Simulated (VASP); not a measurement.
# Ag2PdO2 (Immm) in VASP: single point with r2SCAN

Aim: the single point of Ag2PdO2 with r2SCAN.

All numbers are computed with VASP 6.6.1; they aren't measurements. Logs are shortened: lines on timing, memory, paths and dates and some standing lists are left out, and cuts for length are marked.

### Step 1. The cell of the first run

It takes space group Immm (No. 71, orthorhombic). The conventional cell has a = 2.920 Å, b = 4.418 Å, c = 10.116 Å, α = 90.00°, β = 90.00°, γ = 90.00°. Ag (site symmetry mm2) has 4 O at 2.21 to 2.66 Å and 3 Ag at 2.88 to 2.92 Å and 4 Pd at 3.01 Å within 3.1 Å. Pd (site symmetry mmm) has 4 O at 2.02 Å within 2.7 Å. Within 2.8 Å of O (site symmetry mm2) lie 2 Pd at 2.02 Å and 4 Ag at 2.21 to 2.66 Å and 1 O at 2.80 Å.

### Step 2. Single point, r2SCAN (biaxial strain in the a-b plane: -3.0 %)

POSCAR

```
Ag2PdO2
1.0
    2.9198758729      0.0000000000      0.0000000000
    0.0000000000      4.4175636770      0.0000000000
    0.0000000000      0.0000000000     10.1161730286
Ag Pd O
4 2 4
Direct
    0.5000000000      0.5000000000      0.8578487592
    0.0000000000      0.0000000000      0.6421512408
    0.0000000000      0.0000000000      0.3578487592
    0.5000000000      0.5000000000      0.1421512408
    0.0000000000      0.0000000000      0.0000000000
    0.5000000000      0.5000000000      0.5000000000
    0.5000000000      0.0000000000      0.8617160523
    0.0000000000      0.5000000000      0.6382839477
    0.0000000000      0.5000000000      0.3617160523
    0.5000000000      0.0000000000      0.1382839477
```

INCAR.step1

```
ALGO = Normal
EDIFF = 1E-4
ENCUT = 520
GGA = PE
ISMEAR = 0
KPAR = 4
LASPH = T
LCHARG = F
LREAL = F
LWAVE = T
NBANDS = 55
NELM = 60
PREC = Accurate
SIGMA = 0.01
```

INCAR.step2

```
ALGO = Normal
EDIFF = 1E-6
ENCUT = 520
ISIF = 2
ISMEAR = 0
ISTART = 1
KPAR = 4
LASPH = T
LCHARG = F
LMIXTAU = T
LREAL = F
LWAVE = F
METAGGA = R2SCAN
NBANDS = 55
NELM = 60
PREC = Accurate
SIGMA = 0.01
```

KPOINTS

```
k-points
0
Gamma
  12 8 4
```

Potentials or basis: VASP PAW PBE potentials, release 64 (Ag, Pd, O).

The run is started by

```bash
cat potpaw_PBE.64/Ag/POTCAR potpaw_PBE.64/Pd/POTCAR potpaw_PBE.64/O/POTCAR > POTCAR
cp INCAR.step1 INCAR
mpirun -np 4 vasp_std > vasp.out
cp INCAR.step2 INCAR
mpirun -np 4 vasp_std > vasp.out
```

OUTCAR:

```text
EDIFF = 1E-6
   ENCUT = 520
   ISIF = 2
   ISMEAR = 0
   ISTART = 1
   LASPH = T
   LREAL = F
   METAGGA = R2SCAN
   NELM = 60
   PREC = Accurate

 ion  position               nearest neighbor table
   1  0.500  0.500  0.858-   7 2.21   7 2.21   8 2.66   8 2.66   4 2.88   5 3.01   5 3.01   5 3.01
                             5 3.01   2 3.43   2 3.43   2 3.43   2 3.43
   2  0.000  0.000  0.642-   8 2.21   8 2.21   7 2.66   7 2.66   3 2.88   6 3.01   6 3.01   6 3.01
                             6 3.01   1 3.43   1 3.43   1 3.43   1 3.43
   3  0.000  0.000  0.358-   9 2.21   9 2.21  10 2.66  10 2.66   2 2.88   6 3.01   6 3.01   6 3.01
                             6 3.01   4 3.43   4 3.43   4 3.43   4 3.43
   4  0.500  0.500  0.142-  10 2.21  10 2.21   9 2.66   9 2.66   1 2.88   5 3.01   5 3.01   5 3.01
                             5 3.01   3 3.43   3 3.43   3 3.43   3 3.43
   5  0.000  0.000  0.000-   7 2.02  10 2.02   7 2.02  10 2.02   1 3.01   4 3.01   1 3.01   4 3.01
                             1 3.01   4 3.01   1 3.01   4 3.01
   6  0.500  0.500  0.500-   8 2.02   9 2.02   8 2.02   9 2.02   2 3.01   3 3.01   2 3.01   3 3.01
                             2 3.01   3 3.01   2 3.01   3 3.01
   7  0.500  0.000  0.862-   5 2.02   5 2.02   1 2.21   1 2.21   2 2.66   2 2.66
   8  0.000  0.500  0.638-   6 2.02   6 2.02   2 2.21   2 2.21   1 2.66   1 2.66
   9  0.000  0.500  0.362-   6 2.02   6 2.02   3 2.21   3 2.21   4 2.66   4 2.66
  10  0.500  0.000  0.138-   5 2.02   5 2.02   4 2.21   4 2.21   3 2.66   3 2.66

  LATTYP: Found a simple orthorhombic cell.
 ALAT       =     2.9198758729
 B/A-ratio  =     1.5129285865
 C/A-ratio  =     3.4645900952

  Lattice vectors:

 A1 = (   2.9198758729,   0.0000000000,   0.0000000000)
 A2 = (   0.0000000000,   4.4175636770,   0.0000000000)
 A3 = (   0.0000000000,   0.0000000000,  10.1161730286)

Analysis of symmetry for initial positions (statically):
=====================================================================
 Subroutine PRICEL returns following result:

  LATTYP: Found a body centered orthorhombic cell.
 ALAT       =     2.9198758729
 B/A-ratio  =     1.5129285865
 C/A-ratio  =     3.4645900952

  Lattice vectors:

 A1 = (  -1.4599379365,   2.2087818385,   5.0580865143)
 A2 = (   1.4599379364,  -2.2087818385,   5.0580865143)
 A3 = (   1.4599379365,   2.2087818385,  -5.0580865143)

   2 primitive cells build up your supercell.

 Routine SETGRP: Setting up the symmetry group for a
 simple orthorhombic supercell.

 Subroutine GETGRP returns: Found  8 space group operations
 (whereof  8 operations were pure point group operations)
 out of a pool of  8 trial point group operations.

The static configuration has the point symmetry D_2h.

Analysis of symmetry for dynamics (positions and initial velocities):
=====================================================================
 Subroutine PRICEL returns following result:

  LATTYP: Found a body centered orthorhombic cell.
 ALAT       =     2.9198758729
 B/A-ratio  =     1.5129285865
 C/A-ratio  =     3.4645900952

  Lattice vectors:

 A1 = (  -1.4599379365,   2.2087818385,   5.0580865143)
 A2 = (   1.4599379364,  -2.2087818385,   5.0580865143)
 A3 = (   1.4599379365,   2.2087818385,  -5.0580865143)

   2 primitive cells build up your supercell.

 Routine SETGRP: Setting up the symmetry group for a
 simple orthorhombic supercell.

 Subroutine GETGRP returns: Found  8 space group operations
 (whereof  8 operations were pure point group operations)
 out of a pool of  8 trial point group operations.

The dynamic configuration has the point symmetry D_2h.

 Subroutine INISYM returns: Found  8 space group operations
 (whereof  8 operations are pure point group operations),
 and found     2 'primitive' translations

----------------------------------------------------------------------------------------

                                     Primitive cell

  volume of cell :      65.2429

  direct lattice vectors                    reciprocal lattice vectors
    -1.459937936  2.208781838  5.058086514    -0.000000000  0.226369120  0.098851611
     1.459937936 -2.208781838  5.058086514     0.342480312  0.000000000  0.098851611
     1.459937936  2.208781839 -5.058086514     0.342480312  0.226369120  0.000000000

  length of vectors
     5.709148376  5.709148376  5.709148376     0.247011375  0.356460945  0.410531049

  position of ions in fractional coordinates (direct lattice)
     0.357848759  0.357848759  1.000000000
     0.642151241  0.642151241  1.000000000
     1.000000000  0.000000000  1.000000000
     0.861716052  0.361716052  0.500000000
     0.138283948  0.638283948  0.500000000

  ion indices of the primitive-cell ions
   primitive index   ion index
                 1           1
                 2           4
                 3           6
                 4           7
                 5           8

----------------------------------------------------------------------------------------

 KPOINTS: k-points

Automatic generation of k-mesh.
 Grid dimensions read from file:
 generate k-points for:   12    8    4

 Generating k-lattice:

  Cartesian coordinates                     Fractional coordinates (reciprocal lattice)
     0.028540026  0.000000000  0.000000000     0.083333333  0.000000000  0.000000000
     0.000000000  0.028296140  0.000000000     0.000000000  0.125000000  0.000000000
     0.000000000  0.000000000  0.024712903     0.000000000  0.000000000  0.250000000

  Length of vectors
     0.028540026  0.028296140  0.024712903

  Shift w.r.t. Gamma in fractional coordinates (k-lattice)
     0.000000000  0.000000000  0.000000000

 Subroutine IBZKPT returns following result:
 ===========================================

 Found    105 irreducible k-points:

 Following reciprocal coordinates:
            Coordinates               Weight
  0.000000  0.000000  0.000000      1.000000
  0.083333  0.000000  0.000000      2.000000
  0.166667  0.000000  0.000000      2.000000
  0.250000  0.000000  0.000000      2.000000
  0.333333  0.000000  0.000000      2.000000
  0.416667  0.000000  0.000000      2.000000
[... 16 lines left out ...]
  0.083333  0.375000  0.000000      4.000000
  0.166667  0.375000  0.000000      4.000000
 [... further k-points ...]
   k-points           NKPTS =    105   k-points in BZ     NKDIM =    105   number of bands    NBANDS=     55
   number of dos      NEDOS =    301   number of ions     NIONS =     10
   total plane-waves  NPLWV =  69120
   dimension x,y,z NGX =    24 NGY =   36 NGZ =   80
   dimension x,y,z NGXF=    48 NGYF=   72 NGZF=  160
   ions per type =               4   2   4
   NGX,Y,Z   is equivalent  to a cutoff of  13.66, 13.55, 13.15 a.u.
   NGXF,Y,Z  is equivalent  to a cutoff of  27.33, 27.10, 26.29 a.u.
 SYSTEM =  unknown system
   PREC   = accura    normal or accurate (medium, high low for compatibility)
   ISTART =      1    job   : 0-new  1-cont  2-samecut
   ICHARG =      0    charge: 1-file 2-atom 10-const
   ISPIN  =      1    spin polarized calculation?
   LNONCOLLINEAR =      F non collinear calculations
   LSORBIT =      F    spin-orbit coupling
   LASPH  =      T    aspherical Exc in radial PAW
   ENCUT  =  520.0 eV  38.22 Ry    6.18 a.u.   5.43  8.21 18.81*2*pi/ulx,y,z
   NELM   =     60;   NELMIN=  2; NELMDL=  0     # of ELM steps
   EDIFF  = 0.1E-05   stopping-criterion for ELM
   LREAL  =      F    real-space projection
   EDIFFG = 0.1E-04   stopping-criterion for IOM
   NSW    =      0    number of steps for IOM
   IBRION =     -1    ionic relax: 0-MD 1-quasi-New 2-CG
   NFREE  =      0    steps in history (QN), initial steepest desc. (CG)
   ISIF   =      2    stress and relaxation
   ISYM   =      2    0-nonsym 1-usesym 2-fastsym
   POTIM  = 0.5000    time-step for ionic-motion
   TEBEG  =    0.0;   TEEND  =   0.0 temperature during run
   PSTRESS=    0.0 pullay stress
   NELECT =      88.0000    total number of electrons
   NUPDOWN=      -1.0000    fix difference up-down
   EMIN   =  10.00;   EMAX   =-10.00  energy-range for DOS
   EFERMI =   0.00;   METHOD = LEGACY
   ISMEAR =     0;   SIGMA  =   0.01  broadening in eV -4-tet -1-fermi 0-gaus
   EFERMI_NEDOS =   21; number of points for ismear=-14 and -15
   IALGO  =     38    algorithm
   IMIX   =      4    mixing-type and parameters
     AMIX     =   0.40;   BMIX     =  1.00
     AMIX_MAG =   1.60;   BMIX_MAG =  1.00
  volume/ion in A,a.u.               =      13.05        88.06
  Fermi-wavevector in a.u.,A,eV,Ry     =   1.435648  2.712981 28.042758  2.061085
  Thomas-Fermi vector in A             =   2.554923
   LORBIT       =      0    0 simple, 1 ext, 2 COOP (PROOUT), +10 PAW based schemes
   METAGGA = R2SCAN    functional components
   LHFCALC =     F    Hartree Fock is set to
   AEXX    =    0.0000 exact exchange contribution
   IVDW    =     0    specifies the selected vdW correction
   LEPSILON=     F    determine dielectric tensor
   LRPA    =     F    only Hartree local field effects (RPA)
 non-spin polarized calculation
 Gauss-broadening in eV      SIGMA  =   0.01
  energy-cutoff  :      520.00
  volume of cell :      130.49
 maximum number of plane-waves:      3550
 NGX is ok and might be reduce to    24
   NGX = 11   NGY = 17   NGZ = 37

 number of electron      87.9999999 magnetization

 Free energy of the ion-electron system (eV)
  ---------------------------------------------------
  ext. energy  EPLUGINS =         0.00000000
  ---------------------------------------------------
  free energy    TOTEN  =      -158.32449364 eV

  energy without entropy =     -158.32449364  energy(sigma->0) =     -158.32449364

 E-fermi :   7.3188     XC(G=0): -12.7481

 val. band max:        7.2622472669   @ k =   0.5000   0.5000   0.5000
 cond. band min:       7.4336948259   @ k =   0.2500   0.0000   0.0000
 fundamental gap:      0.1714475590
 Fermi energy:         7.3187852947

 k-point     1 :       0.0000    0.0000    0.0000
  band No.  band energies     occupation
      1     -13.3110      2.00000
      2     -13.1712      2.00000
      3     -12.6782      2.00000
      4     -12.5219      2.00000
      5      -0.2580      2.00000
      6       0.0279      2.00000
[... 47 lines left out ...]
     54      14.8095      0.00000
[... 1333 lines left out ...]
     54      15.5605      0.00000
     55      15.5841      0.00000

 [... further k-points ...]
[... 5 lines left out ...]
  --------------------------------------------------------------------------------------
  -------------------------------------------------------------------------------------
  Total        7.7414881      7.4902157      3.8884804      0.0000000      0.0000000      0.0000000
  in kB       95.0542579     91.9689969     47.7449057      0.0000000      0.0000000      0.0000000
  external PRESSURE =      78.2560535 kB  Pullay stress =       0.0000000 kB

 VOLUME and BASIS-vectors are now :
 -----------------------------------------------------------------------------
  energy-cutoff  :      520.00
  volume of cell :      130.49
      direct lattice vectors                 reciprocal lattice vectors
     2.919875873  0.000000000  0.000000000     0.342480312  0.000000000  0.000000000
     0.000000000  4.417563677  0.000000000     0.000000000  0.226369120  0.000000000
     0.000000000  0.000000000 10.116173029     0.000000000  0.000000000  0.098851611

 POSITION                                       TOTAL-FORCE (eV/Angst)
 -----------------------------------------------------------------------------------
      1.45994      2.20878      8.67815         0.000000      0.000000     -0.023784
      0.00000      0.00000      6.49611         0.000000      0.000000      0.023784
      0.00000      0.00000      3.62006        -0.000000     -0.000000     -0.023784
      1.45994      2.20878      1.43803        -0.000000      0.000000      0.023784
      0.00000      0.00000      0.00000         0.000000     -0.000000     -0.000000
      1.45994      2.20878      5.05809         0.000000     -0.000000     -0.000000
      1.45994      0.00000      8.71727         0.000000     -0.000000     -0.295692
      0.00000      2.20878      6.45699         0.000000     -0.000000      0.295692
      0.00000      2.20878      3.65918        -0.000000     -0.000000     -0.295692
      1.45994      0.00000      1.39890        -0.000000     -0.000000      0.295692
 -----------------------------------------------------------------------------------
    total drift:                                0.000000      0.000000      0.000000

  FREE ENERGIE OF THE ION-ELECTRON SYSTEM (eV)
  ---------------------------------------------------
  free  energy   TOTEN  =      -158.3244936430 eV

  energy  without entropy=     -158.3244936430  energy(sigma->0) =     -158.32449364
```

Run time: 6.7 min. Hardware: 4 MPI ranks of Intel Xeon 6975P-C (Granite Rapids), shared host; peak memory 0.71 GiB.

What came out:

```
Free energy            : -158.3245 eV
Pressure               : 7.8 GPa
Largest force          : 0.296 eV/Å
Band gap on the k mesh : 0.17 eV
```

Forces in eV/Å, atoms in the order of the input:
```
Ag   0.000  0.000 -0.024
Ag   0.000  0.000  0.024
Ag   0.000  0.000 -0.024
Ag   0.000  0.000  0.024
Pd   0.000  0.000  0.000
Pd   0.000  0.000  0.000
O    0.000  0.000 -0.296
O    0.000  0.000  0.296
O    0.000  0.000 -0.296
O    0.000  0.000  0.296
```

Caveat: the cell differs from its parent crystal (biaxial strain in the a-b plane: -3.0 %); the cell stands under pressure; the PAW data sets were made with another functional, which shifts forces and pressure a little. A k mesh can miss the band edges.
